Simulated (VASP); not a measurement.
# HfCo (Pm-3m) in VASP: settings compared, part 2 of 2

VASP 6.6.1.

## 3. Relaxation of cell and atoms, LDA, collinear spin, typed start

File INCAR:

```
SYSTEM = HfCo
ALGO = Normal
EDIFF = 1E-6
EDIFFG = -0.01
ENCUT = 600
GGA = CA
IBRION = 2
ISIF = 3
ISMEAR = -1
ISPIN = 2
LASPH = .True.
LCHARG = .False.
LMAXMIX = 4
LORBIT = 11
LREAL = .False.
LWAVE = .False.
MAGMOM = 0 2.5
NELM = 150
NSW = 80
PREC = Accurate
SIGMA = 0.1
```

File KPOINTS:

```
k-points
0
Gamma
  9 9 9
  0 0 0
```

File POSCAR:

```
HfCo
1.0
    3.1640000000      0.0000000000      0.0000000000
    0.0000000000      3.1640000000      0.0000000000
    0.0000000000      0.0000000000      3.1640000000
Hf Co
1 1
Direct
    0.5000000000      0.5000000000      0.5000000000
    0.0000000000      0.0000000000      0.0000000000
```

Potentials or basis: VASP PAW LDA potentials, release 64 (Hf_pv, Co).

Launch:

```console
> cat potpaw_LDA.64/Hf_pv/POTCAR potpaw_LDA.64/Co/POTCAR > POTCAR
> mpirun -np 1 vasp_std > vasp.out
```

Wall time 2.5 min (1 thread of Intel Xeon 6975P-C, shared host); peak memory 0.19 GiB.

It converged, with:

```yaml
Free_energy: -19.7585 eV
Relaxed_volume: 14.53 Å³/atom
Relaxed_cell: a = 3.075 Å, b = 3.075 Å, c = 3.075 Å, α = 90.00°, β = 90.00°, γ = 90.00°
Space_group_after_relaxing_to_0.05_Å: Pm-3m (No. 221)
Energy_gained_by_relaxing: 61.5 meV/atom
Ionic_steps: 4
Pressure_after_relaxing: -0.1 GPa
Band_gap_on_the_k_mesh: none (metal or under the smearing width)
Net_moment: 0.00 μB per cell
Valence_electrons_inside_the_program's_atomic_spheres: Hf 8.66; Co 8.44
```

The path:
```csv
step,energy change (eV),largest force (eV/Å),pressure (GPa),volume (Å³)
1,0.0000,0.0000,-13.78,31.67
2,0.1383,0.0000,28.57,25.83
3,-0.1228,0.0000,-0.44,29.13
4,-0.1229,0.0000,-0.08,29.07
```

Final structure:
```yaml
crystal:
  lattice:
    - [3.07477, 0.00000, 0.00000]
    - [0.00000, 3.07477, 0.00000]
    - [0.00000, 0.00000, 3.07477]
  atoms:
    - { symbol: Hf, position: [0.50000, 0.50000, 0.50000] }
    - { symbol: Co, position: [0.00000, 0.00000, 0.00000] }
```

Levels at points of the mesh, in eV from the Fermi level:
Spin up:
| k point | band 5 | band 6 | band 7 | band 8 | band 9 | band 10 | band 11 | band 12 | band 13 | band 14 |
| --- | --- | --- | --- | --- | --- | --- | --- | --- | --- | --- |
| (0.00, 0.00, 0.00) | -4.11 | -4.11 | -1.45 | -1.45 | -1.45 | 1.20 | 1.20 | 5.76 | 5.76 | 5.76 |
Spin down:
| k point | band 5 | band 6 | band 7 | band 8 | band 9 | band 10 | band 11 | band 12 | band 13 | band 14 |
| --- | --- | --- | --- | --- | --- | --- | --- | --- | --- | --- |
| (0.00, 0.00, 0.00) | -4.11 | -4.11 | -1.45 | -1.45 | -1.45 | 1.20 | 1.20 | 5.76 | 5.76 | 5.76 |

Caveat: the starting moments collapsed, and a magnetic state may lie lower.

## 4. Relaxation of cell and atoms, BLYP+D3(BJ), collinear spin, typed start

File INCAR:

```
SYSTEM = HfCo
PREC = Accurate
ENCUT = 600
EDIFF = 1E-6
ISMEAR = -1
SIGMA = 0.1
LREAL = .False.
LASPH = .True.
NELM = 150
ALGO = Normal
ISIF = 3
LWAVE = .False.
LCHARG = .False.
ISPIN = 2
MAGMOM = 0 2.5
LORBIT = 11
LMAXMIX = 4
GGA = B5
ALDAX = 1.0
AGGAX = 1.0
AGGAC = 1.0
ALDAC = 0.0
IVDW = 12
VDW_S6 = 1.0
VDW_S8 = 2.6996
VDW_A1 = 0.4298
VDW_A2 = 4.2359
IBRION = 2
NSW = 80
EDIFFG = -0.01
```

File KPOINTS:

```
Automatic mesh
0
Gamma
  9 9 9
  0 0 0
```

POSCAR is that of step 3.

Potentials or basis: VASP PAW PBE potentials, release 64 (Hf_pv, Co).

Launch:

```console
> cat potpaw_PBE.64/Hf_pv/POTCAR potpaw_PBE.64/Co/POTCAR > POTCAR
> mpirun -np 1 vasp_std > vasp.out
```

OUTCAR:

```text
SYSTEM = HfCo
   PREC = Accurate
   ENCUT = 600
   EDIFF = 1E-6
   ISMEAR = -1
   LREAL = .False.
   LASPH = .True.
   NELM = 150
   ISIF = 3
   ISPIN = 2
   LORBIT = 11
   GGA = B5
   IVDW = 12
   IBRION = 2
   NSW = 80
   EDIFFG = -0.01
 IVDW          = 12

 ion  position               nearest neighbor table
   1  0.500  0.500  0.500-   2 2.74   2 2.74   2 2.74   2 2.74   2 2.74   2 2.74   2 2.74   2 2.74

   2  0.000  0.000  0.000-   1 2.74   1 2.74   1 2.74   1 2.74   1 2.74   1 2.74   1 2.74   1 2.74

  LATTYP: Found a simple cubic cell.
 ALAT       =     3.1640000000

  Lattice vectors:

 A1 = (   3.1640000000,   0.0000000000,   0.0000000000)
 A2 = (   0.0000000000,   3.1640000000,   0.0000000000)
 A3 = (   0.0000000000,   0.0000000000,   3.1640000000)

Analysis of symmetry for initial positions (statically):
=====================================================================
[... 730 lines left out ...]
      6       5.8803      1.00000
      7       5.9832      1.00000
      8       6.7265      1.00000
      9       7.2300      0.99990
     10       8.0971      0.62307
     11       9.2206      0.00002
     12       9.9491      0.00000
     13      12.2823      0.00000
     14      12.5721      0.00000

 [... further k-points ...]

 spin component 2

 k-point     1 :       0.0000    0.0000    0.0000
  band No.  band energies     occupation
      1     -22.1581      1.00000
      2     -22.1581      1.00000
      3     -22.1581      1.00000
      4      -0.0269      1.00000
      5       4.2525      1.00000
      6       4.2525      1.00000
      7       6.6989      1.00000
      8       6.6989      1.00000
      9       6.6989      1.00000
     10       9.3159      0.00001
     11       9.3159      0.00001
     12      13.5564      0.00000
     13      13.5564      0.00000
     14      13.5564      0.00000
[... 424 lines left out ...]
  FREE ENERGIE OF THE ION-ELECTRON SYSTEM (eV)
  ---------------------------------------------------
  free  energy   TOTEN  =       -17.7324544828 eV

  energy  without entropy=      -17.6597520024  energy(sigma->0) =      -17.69610324

 reached required accuracy - stopping structural energy minimisation

 total charge

# of ion       s       p       d       tot
------------------------------------------
    1        0.401   6.530   1.652   8.584
    2        0.533   0.421   7.458   8.412
--------------------------------------------------
tot          0.934   6.951   9.111  16.996

 magnetization (x)

# of ion       s       p       d       tot
------------------------------------------
    1       -0.000  -0.000  -0.000  -0.000
    2        0.000   0.000   0.001   0.001
--------------------------------------------------
tot          0.000  -0.000   0.001   0.001
```

It took 3.9 min on 1 thread of Intel Xeon 6975P-C, shared host; peak memory 0.22 GiB.

Results:

- Free energy: -17.7325 eV
- Relaxed volume: 15.03 Å³/atom
- Relaxed cell: a = 3.109 Å, b = 3.109 Å, c = 3.109 Å, α = 90.00°, β = 90.00°, γ = 90.00°
- Space group after relaxing (to 0.05 Å): Pm-3m (No. 221)
- Energy gained by relaxing: 18.6 meV/atom
- Ionic steps: 4
- Pressure after relaxing: 0.0 GPa
- Band gap on the k mesh: none (metal or under the smearing width)
- Net moment: 0.00 μB per cell
- Valence electrons inside the program's atomic spheres: Hf 8.58; Co 8.41
- Dispersion energy per atom: -1.134 eV

The path:
```
step  energy change (eV)  largest force (eV/Å)  pressure (GPa)  volume (Å³)
   1              0.0000                0.0000           -7.75        31.67
   2              0.0260                0.0000           12.41        28.29
   3             -0.0370                0.0000           -0.37        30.12
   4             -0.0371                0.0000           -0.02        30.06
```

Final structure:
```
CELL_PARAMETERS angstrom
3.10945 0.00000 0.00000
0.00000 3.10945 0.00000
0.00000 0.00000 3.10945
ATOMIC_POSITIONS crystal
Hf 0.50000 0.50000 0.50000
Co 0.00000 0.00000 0.00000
```

Levels at points of the mesh, in eV from the Fermi level:
Spin up:
| k point | band 7 | band 8 | band 9 | band 10 | band 11 | band 12 |
| --- | --- | --- | --- | --- | --- | --- |
| (0.00, 0.00, 0.00) | -1.45 | -1.45 | -1.45 | 1.17 | 1.17 | 5.41 |
Spin down:
```
           k point  band 7  band 8  band 9  band 10  band 11  band 12
(0.00, 0.00, 0.00)   -1.45   -1.45   -1.45     1.17     1.17     5.41
```

Caveat: the starting moments collapsed, and a magnetic state may lie lower; the PAW data sets were made with another functional, which shifts forces and pressure a little; pairwise dispersion overbinds metals, which lowers pressure and volume. Spin-orbit coupling is left out, which matters for the levels of Hf.
